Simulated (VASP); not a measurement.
## FeP: the relaxed cell at several levels

Aim: relax FeP at several levels and hold each cell against experiment. The levels: LDA, PBEsol, r2SCAN, r2SCAN + rVV10, rev-vdW-DF2 and AM05. The start is a cell from a database of measured crystal structures.

Calculated with VASP 6.6.1; LDA, spin-polarised from a ferromagnetic start; plane waves and PAW (Fe, P), in the first sound run; inputs show where later runs differ.

Experimental background.

For FeP, orthorhombic MnP-type (bulk crystal, 300 K), “Lattice dynamics in the double-helix antiferromagnet FeP” (2020, arxiv:2009.07267) quotes earlier work: lattice constant a (a, Pnma setting) 5.197 Å [room-temperature value cited from earlier work]; lattice constant b (b, Pnma setting) 3.099 Å [room-temperature value cited from earlier work]; lattice constant c (c, Pnma setting) 5.794 Å [room-temperature value cited from earlier work].

**1. The structure**

Before any relaxation, the start is as follows. The structure is orthorhombic, space group Pnma (No. 62). Conventional cell: a = 5.187 Å, b = 3.093 Å, c = 5.793 Å, α = 90.00°, β = 90.00°, γ = 90.00°. Nearest to Fe lie 6 P at 2.26 to 2.35 Å. Nearest to P lie 6 Fe at 2.26 to 2.35 Å. Farther neighbours are not listed.

Coordinates:

```cif
data_structure
_symmetry_space_group_name_H-M 'Pnma'
_symmetry_Int_Tables_number 62
_cell_length_a 5.1870
_cell_length_b 3.0930
_cell_length_c 5.7930
_cell_angle_alpha 90.000
_cell_angle_beta 90.000
_cell_angle_gamma 90.000
_cell_volume 92.94
loop_
_atom_site_label
_atom_site_type_symbol
_atom_site_symmetry_multiplicity
_atom_site_Wyckoff_symbol
_atom_site_fract_x
_atom_site_fract_y
_atom_site_fract_z
_atom_site_occupancy
Fe1 Fe 4 c 0.99500 0.75000 0.20000 1
P1 P 4 c 0.81000 0.75000 0.57000 1
```

**2. Relaxation with LDA**

Properties are meant for the cell that this level of theory prefers, so cell and atoms are relaxed first (ISIF = 3) until forces and stress are small; EDIFFG sets the threshold. LDA, the lowest rung, knows the local density alone.

Input file INCAR:

```
SYSTEM = FeP
PREC = Accurate
ENCUT = 520
EDIFF = 1E-06
NELM = 100
ISMEAR = -1
SIGMA = 0.05
LREAL = .FALSE.
ALGO = Normal
GGA = CA
NBANDS = 45
ISPIN = 2
MAGMOM = 3 3 3 3 0 0 0 0
LASPH = .TRUE.
LMAXMIX = 4
LORBIT = 11
LWAVE = .FALSE.
LCHARG = .FALSE.
KPAR = 8
IBRION = 2
NSW = 60
ISIF = 3
EDIFFG = -0.01
```

Input file POSCAR:

```
FeP
1.0
    5.1870000000      0.0000000000      0.0000000000
    0.0000000000      3.0930000000      0.0000000000
    0.0000000000      0.0000000000      5.7930000000
Fe P
4 4
Direct
    0.9950000000      0.7500000000      0.2000000000
    0.0050000000      0.2500000000      0.8000000000
    0.5050000000      0.2500000000      0.7000000000
    0.4950000000      0.7500000000      0.3000000000
    0.8100000000      0.7500000000      0.5700000000
    0.1900000000      0.2500000000      0.4300000000
    0.6900000000      0.2500000000      0.0700000000
    0.3100000000      0.7500000000      0.9300000000
```

Input file KPOINTS:

```
Automatic mesh
0
Gamma
5 9 5
0 0 0
```

Potentials, in the order of the species: Fe and P (PBE family, release 64).

Launch:

```sh
$ mpirun -np 8 vasp_std
```

Output:

```text
[banner, memory and clock lines left out]
running    8 mpi-ranks, on    1 nodes
 distrk:  each k-point on    1 cores,    8 groups
 distr:  one band on    1 cores,    1 groups

 POSCAR found type information on POSCAR FeP
 POSCAR found :  2 types and       8 ions
|                                                                             |
|           W    W    AA    RRRRR   N    N  II  N    N   GGGG   !!!           |
|           W    W   A  A   R    R  NN   N  II  NN   N  G    G  !!!           |
|           W    W  A    A  R    R  N N  N  II  N N  N  G       !!!           |
|           W WW W  AAAAAA  RRRRR   N  N N  II  N  N N  G  GGG   !            |
|           WW  WW  A    A  R   R   N   NN  II  N   NN  G    G                |
|           W    W  A    A  R    R  N    N  II  N    N   GGGG   !!!           |
|                                                                             |
|     For optimal performance we recommend to set                             |
|       NCORE = 2 up to number-of-cores-per-socket                            |
|     NCORE specifies how many cores store one orbital (NPAR=cpu/NCORE).      |
|     This setting can greatly improve the performance of VASP for DFT.       |
|     The default, NCORE=1 might be grossly inefficient on modern             |
|     multi-core architectures or massively parallel machines. Do your        |
|     Unfortunately you need to use the default for GW and RPA                |
|     calculations (for HF NCORE is supported but not extensively tested      |
|     yet).                                                                   |
|                                                                             |

|                                                                             |
|               ----> ADVICE to this user running VASP <----                  |
|                                                                             |
|     You enforced a specific xc type in the INCAR file but a different       |
|     [... a line on the potential file left out ...]
|     I HOPE YOU KNOW WHAT YOU ARE DOING!                                     |
|                                                                             |

 LDA part: xc-table for (Slater(with rela. corr.)+CA(PZ))
 , standard interpolation
 POSCAR, INCAR and KPOINTS ok, starting setup
 FFT: planning ... GRIDC
 FFT: planning ... GRID_SOFT
 FFT: planning ... GRID
 WAVECAR not read
 entering main loop
       N       E                     dE             d eps       ncg     rms          rms(c)
DAV:   1     0.409423495664E+03    0.40942E+03   -0.21329E+04  8100   0.131E+03
DAV:   2    -0.299243979459E+02   -0.43935E+03   -0.40830E+03  8120   0.320E+02
DAV:   3    -0.704040753780E+02   -0.40480E+02   -0.37129E+02  9166   0.111E+02
DAV:   4    -0.723649522284E+02   -0.19609E+01   -0.19281E+01 10696   0.233E+01
DAV:   5    -0.724227812087E+02   -0.57829E-01   -0.57751E-01 10338   0.371E+00    0.360E+01
DAV:   6    -0.796432960584E+02   -0.72205E+01   -0.65492E+01 10604   0.109E+02    0.329E+01
DAV:   7    -0.674163136988E+02    0.12227E+02   -0.39881E+01  9476   0.891E+01    0.100E+01
DAV:   8    -0.675304511118E+02   -0.11414E+00   -0.39077E+00 11062   0.103E+01    0.370E+00
DAV:   9    -0.674416869419E+02    0.88764E-01   -0.20311E-01 12169   0.497E+00    0.181E+00
DAV:  10    -0.674347107703E+02    0.69762E-02   -0.24199E-02 11775   0.913E-01    0.803E-01
DAV:  11    -0.674307096076E+02    0.40012E-02   -0.23877E-03 10920   0.416E-01    0.222E-01
DAV:  12    -0.674305044943E+02    0.20511E-03   -0.47248E-04 10961   0.184E-01    0.110E-01
DAV:  13    -0.674304894937E+02    0.15001E-04   -0.64624E-05 12008   0.651E-02    0.536E-02
DAV:  14    -0.674304848204E+02    0.46733E-05   -0.12489E-05 11970   0.243E-02    0.223E-02
DAV:  15    -0.674304844913E+02    0.32919E-06   -0.22939E-06  6603   0.145E-02
   1 F= -.67430484E+02 E0= -.67409245E+02  d E =-.674305E+02  mag=     1.3610
 curvature:   0.00 expect dE= 0.000E+00 dE for cont linesearch  0.000E+00
 trial: gam= 0.00000 g(F)=  0.326E-01 g(S)=  0.167E+01 ort = 0.000E+00 (trialstep = 0.100E+01)
 search vector abs. value=  0.170E+01
 bond charge predicted
       N       E                     dE             d eps       ncg     rms          rms(c)
DAV:   1    -0.776739757920E+02   -0.10243E+02   -0.17943E+02  9325   0.141E+02    0.387E+01
DAV:   2    -0.758393050186E+02    0.18347E+01   -0.54884E+01 10055   0.113E+02    0.231E+01
DAV:   3    -0.677335982145E+02    0.81057E+01   -0.26886E+01  9366   0.818E+01    0.983E+00
DAV:   4    -0.670036874321E+02    0.72991E+00   -0.41296E+00 12412   0.157E+01    0.318E+00
DAV:   5    -0.669463919370E+02    0.57295E-01   -0.10368E-01 13046   0.288E+00    0.179E+00
DAV:   6    -0.669152644260E+02    0.31128E-01   -0.18596E-02 11634   0.134E+00    0.500E-01
DAV:   7    -0.669146064028E+02    0.65802E-03   -0.39968E-03  9555   0.446E-01    0.306E-01
DAV:   8    -0.669142657135E+02    0.34069E-03   -0.97802E-04 12645   0.273E-01    0.175E-01
DAV:   9    -0.669144681622E+02   -0.20245E-03   -0.42407E-04 12474   0.135E-01    0.193E-01
DAV:  10    -0.669142940772E+02    0.17409E-03   -0.15766E-04 12425   0.134E-01    0.759E-02
DAV:  11    -0.669142780771E+02    0.16000E-04   -0.63284E-05 12633   0.422E-02    0.189E-02
DAV:  12    -0.669142772671E+02    0.80994E-06   -0.27078E-06  6592   0.136E-02
   2 F= -.66914277E+02 E0= -.66890041E+02  d E =0.516207E+00  mag=     0.6292
[... from here on, the cycles between the ionic steps are left out ...]
   3 F= -.67802513E+02 E0= -.67781316E+02  d E =-.372028E+00  mag=     1.1863
   4 F= -.67802864E+02 E0= -.67781645E+02  d E =-.372379E+00  mag=     1.1810
   5 F= -.67802774E+02 E0= -.67781541E+02  d E =-.372290E+00  mag=     1.1770
   6 F= -.67806483E+02 E0= -.67786040E+02  d E =-.370809E-02  mag=     1.1719
   7 F= -.67809312E+02 E0= -.67790391E+02  d E =-.653805E-02  mag=     1.1577
   8 F= -.67809491E+02 E0= -.67791494E+02  d E =-.178686E-03  mag=     1.1585
   9 F= -.67810101E+02 E0= -.67791679E+02  d E =-.788811E-03  mag=     1.1583
  10 F= -.67810280E+02 E0= -.67792258E+02  d E =-.178393E-03  mag=     1.1484
  11 F= -.67810404E+02 E0= -.67792225E+02  d E =-.302476E-03  mag=     1.1525
  12 F= -.67810404E+02 E0= -.67792222E+02  d E =-.302990E-03  mag=     1.1525
  13 F= -.67810314E+02 E0= -.67792055E+02  d E =0.904618E-04  mag=     1.1523
 trial-energy change:    0.000090  1 .order    0.000045   -0.000108    0.000198
 step:   0.2138(harm=  0.3654)  dis= 0.00007  next Energy=   -67.810415 (dE=-0.107E-04)
 bond charge predicted
       N       E                     dE             d eps       ncg     rms          rms(c)
DAV:   1    -0.678106617604E+02   -0.34779E-03   -0.63400E-03 10045   0.713E-01    0.166E-01
DAV:   2    -0.678107339572E+02   -0.72197E-04   -0.18800E-03  9992   0.639E-01    0.138E-01
DAV:   3    -0.678104218028E+02    0.31215E-03   -0.60698E-04  9948   0.399E-01    0.430E-02
DAV:   4    -0.678104054222E+02    0.16381E-04   -0.71985E-05 10753   0.538E-02    0.120E-02
DAV:   5    -0.678104040540E+02    0.13682E-05   -0.29471E-06  7782   0.187E-02    0.576E-03
DAV:   6    -0.678104039799E+02    0.74100E-07   -0.88659E-07  4764   0.606E-03
  14 F= -.67810404E+02 E0= -.67792205E+02  d E =0.316989E-06  mag=     1.1525
 curvature:  -0.18 expect dE=-0.101E-04 dE for cont linesearch -0.129E-05
 trial: gam= 0.00000 g(F)=  0.217E-04 g(S)=  0.344E-04 ort =-0.278E-04 (trialstep = 0.872E+00)
 search vector abs. value=  0.561E-04
 reached required accuracy - stopping structural energy minimisation
```

It took 3.6 min on 8 MPI ranks of Intel Xeon 6975P-C (Granite Rapids), shared host; peak memory 3.4 GiB.

The logs omit lines about the potential files and the build; timing stands in the text.

Parts of OUTCAR (step 2):

```text
ion  position               nearest neighbor table
   1  0.995  0.750  0.200-   8 2.26   6 2.28   6 2.28   7 2.34   7 2.34   5 2.35   4 2.66   4 2.66
                             2 2.79   2 2.79
   2  0.005  0.250  0.800-   7 2.26   5 2.28   5 2.28   8 2.34   8 2.34   6 2.35   3 2.66   3 2.66
                             1 2.79   1 2.79
   3  0.505  0.250  0.700-   6 2.26   8 2.28   8 2.28   5 2.34   5 2.34   7 2.35   2 2.66   2 2.66
                             4 2.79   4 2.79
   4  0.495  0.750  0.300-   5 2.26   7 2.28   7 2.28   6 2.34   6 2.34   8 2.35   1 2.66   1 2.66
                             3 2.79   3 2.79
   5  0.810  0.750  0.570-   4 2.26   2 2.28   2 2.28   3 2.34   3 2.34   1 2.35   6 2.63   6 2.63

  LATTYP: Found a simple orthorhombic cell.
 ALAT       =     3.0930000000
 B/A-ratio  =     1.6770126091
 C/A-ratio  =     1.8729388943

 Subroutine GETGRP returns: Found  8 space group operations
 (whereof  2 operations were pure point group operations)

The static configuration has the point symmetry S_2 .
 The point group associated with its full space group is D_2h.

 Found     45 irreducible k-points:

   k-points           NKPTS =     45   k-points in BZ     NKDIM =     45   number of bands    NBANDS=     45

   dimension x,y,z NGX =    40 NGY =   24 NGZ =   48
   dimension x,y,z NGXF=    80 NGYF=   48 NGZF=   96

   ENCUT  =  520.0 eV  38.22 Ry    6.18 a.u.   9.64  5.75 10.77*2*pi/ulx,y,z

   NELECT =      52.0000    total number of electrons

 k-points in reciprocal lattice and weights: Automatic mesh
   0.00000000  0.00000000  0.00000000       0.004
   0.20000000  0.00000000  0.00000000       0.009
   0.40000000  0.00000000  0.00000000       0.009
   0.00000000  0.11111111  0.00000000       0.009
   0.20000000  0.11111111  0.00000000       0.018
   0.40000000  0.11111111  0.00000000       0.018
   0.00000000  0.22222222  0.00000000       0.009
   0.20000000  0.22222222  0.00000000       0.018
   0.40000000  0.22222222  0.00000000       0.018
[...]
0.20000000  0.44444444  0.40000000       0.036
   0.40000000  0.44444444  0.40000000       0.036

 average (electrostatic) potential at core
       1 -38.7662       2 -38.7662       3 -38.7662       4 -38.7662       5 -79.0810
       6 -79.0810       7 -79.0810       8 -79.0810

 E-fermi :   9.8812

 spin component 1
 k-point     1 :       0.0000    0.0000    0.0000
  band No.  band energies     occupation
    ...
     23       9.0245      1.00000
     24       9.0910      1.00000
     25       9.1551      1.00000
     26       9.5317      0.99908
     27       9.5732      0.99789
     28      10.2900      0.00028
     29      11.5546      0.00000
     30      11.8220      0.00000
     31      13.1109      0.00000
     32      13.3185      0.00000
    ...

 k-point     2 :       0.2000    0.0000    0.0000
  band No.  band energies     occupation
    ...
     22       8.7160      1.00000
     23       8.9874      1.00000
     24       9.1246      1.00000
     25       9.3773      0.99996
     26       9.5426      0.99885
     27      10.0131      0.06677
     28      10.3625      0.00007
     29      11.9785      0.00000
     30      12.0016      0.00000
     31      12.4569      0.00000
    ...

 k-point     3 :       0.4000    0.0000    0.0000
  band No.  band energies     occupation
    ...
     22       8.7011      1.00000
     23       9.0432      1.00000
     24       9.2116      1.00000
     25       9.3143      0.99999
     26       9.3556      0.99997
     27      10.6200      0.00000
     28      11.1817      0.00000
     29      11.2982      0.00000
     30      12.4282      0.00000
     31      12.5193      0.00000
    ...

 k-point     4 :       0.0000    0.1111    0.0000
  band No.  band energies     occupation
    ...
     23       9.0514      1.00000
     24       9.1571      1.00000
     25       9.2379      1.00000
     26       9.4471      0.99983
     27       9.5700      0.99802
     28      10.3453      0.00009
     29      11.5384      0.00000
     30      11.9423      0.00000
     31      12.3906      0.00000
     32      12.6590      0.00000
    ...

 k-point     5 :       0.2000    0.1111    0.0000
  band No.  band energies     occupation
    ...
     23       9.0148      1.00000
     24       9.1179      1.00000
     25       9.4099      0.99992
     26       9.5365      0.99899
     27       9.8169      0.78337
     28      10.4225      0.00002
     29      11.8669      0.00000
     30      12.1423      0.00000
     31      12.3428      0.00000
     32      12.6381      0.00000
    ...

 k-point     6 :       0.4000    0.1111    0.0000
  band No.  band energies     occupation
    ...
     22       8.6672      1.00000
     23       9.0355      1.00000
     24       9.2237      1.00000
     25       9.3843      0.99995
     26       9.3936      0.99994
     27      10.6152      0.00000
     28      10.6901      0.00000
     29      11.5663      0.00000
     30      11.5772      0.00000
     31      12.7731      0.00000
    ...

  Total        0.0524041      0.0371463      0.0396655      0.0000000      0.0000000      0.0000000
  in kB        0.9736921      0.6901953      0.7370027      0.0000000      0.0000000      0.0000000
  external PRESSURE =       0.8002967 kB  Pullay stress =       0.0000000 kB

  energy-cutoff  :      520.00
  volume of cell :       86.23
      direct lattice vectors                 reciprocal lattice vectors
     5.064970284 -0.000000000  0.000000000     0.197434525  0.000000000  0.000000000
    -0.000000000  2.999841618  0.000000000     0.000000000  0.333350932  0.000000000
     0.000000000  0.000000000  5.675167693     0.000000000  0.000000000  0.176206247

 POSITION                                       TOTAL-FORCE (eV/Angst)
 -----------------------------------------------------------------------------------
      5.05352      2.24988      1.14453        -0.003447      0.000000     -0.003662
      0.01145      0.74996      4.53064         0.003447     -0.000000      0.003662
      2.54394      0.74996      3.98212         0.003447     -0.000000     -0.003662
      2.52103      2.24988      1.69305        -0.003447      0.000000      0.003662
      4.09634      2.24988      3.22004        -0.009320      0.000000      0.000573
      0.96863      0.74996      2.45513         0.009320     -0.000000     -0.000573
      3.50111      0.74996      0.38245         0.009320     -0.000000      0.000573
      1.56386      2.24988      5.29271        -0.009320      0.000000     -0.000573
 -----------------------------------------------------------------------------------
    total drift:                               -0.000000      0.000000      0.000000

  FREE ENERGIE OF THE ION-ELECTRON SYSTEM (eV)
  ---------------------------------------------------
  free  energy   TOTEN  =       -67.8104039799 eV

  energy  without entropy=      -67.7740066492  energy(sigma->0) =      -67.79220531

 reached required accuracy - stopping structural energy minimisation

 total charge
# of ion       s       p       d       tot
------------------------------------------
    1        0.465   0.713   6.702   7.879
    2        0.465   0.713   6.702   7.879
    3        0.465   0.713   6.702   7.879
    4        0.465   0.713   6.702   7.879
    5        1.011   1.456   0.000   2.467
    6        1.011   1.456   0.000   2.467
    7        1.011   1.456   0.000   2.467
    8        1.011   1.456   0.000   2.467
--------------------------------------------------
tot          5.903   8.675  26.809  41.386

 magnetization (x)
# of ion       s       p       d       tot
------------------------------------------
    1        0.003   0.001   0.300   0.304
    2        0.003   0.001   0.300   0.304
    3        0.003   0.001   0.300   0.304
    4        0.003   0.001   0.300   0.304
    5       -0.001  -0.009   0.000  -0.010
    6       -0.001  -0.009   0.000  -0.010
    7       -0.001  -0.009   0.000  -0.010
    8       -0.001  -0.009   0.000  -0.010
--------------------------------------------------
tot          0.008  -0.032   1.199   1.175

[... 6 further parts left out ...]
```

CONTCAR:

```
FeP
   1.00000000000000
     5.0649702837942066   -0.0000000000000000    0.0000000000000000
    -0.0000000000000000    2.9998416180634955    0.0000000000000000
     0.0000000000000000    0.0000000000000000    5.6751676933476913
  Fe              P
     4     4
Direct
     0.9977385679525645    0.7500000000000000    0.2016737244784340
     0.0022614320474354    0.2500000000000000    0.7983262755215661
     0.5022614320474355    0.2500000000000000    0.7016737244784339
     0.4977385679525645    0.7500000000000000    0.2983262755215659
     0.8087598194937986    0.7500000000000000    0.5673907472288986
     0.1912401805062014    0.2500000000000000    0.4326092527711014
     0.6912401805062014    0.2500000000000000    0.0673907472288986
     0.3087598194937987    0.7500000000000000    0.9326092527711014
```

The magnetic state follows from one typed start and may not be the lowest. Experiment finds antiferromagnetic order in this phase (below 120 K, arxiv:2003.10968), so this ferromagnetic run describes another state. The PAW data sets were made with PBE, though LDA sets exist; this is a small mismatch. The run keeps the 8 symmetry operations of its start, so it cannot find a distortion of lower symmetry.

[end of part 1 of 4]

[Lines on the potential files, build, host, timing and source positions are cut from VASP's logs without a mark.]

[Logs are printed without paths, hosts, clocks, repeated set-up lines and the standing remarks that a program may print on its own settings, such as how far it seeks lower states.]

[Hosts, paths, dates, database ids (printed as entryN), source tags and the programs' standing remarks are cut or masked in the printed files.]

[A measured line is paired with the nearest computed mode of its activity, which favours agreement.]

[In band tables of VASP the shares of atoms and orbitals are scaled to a sum of 1 inside the atoms' spheres.]
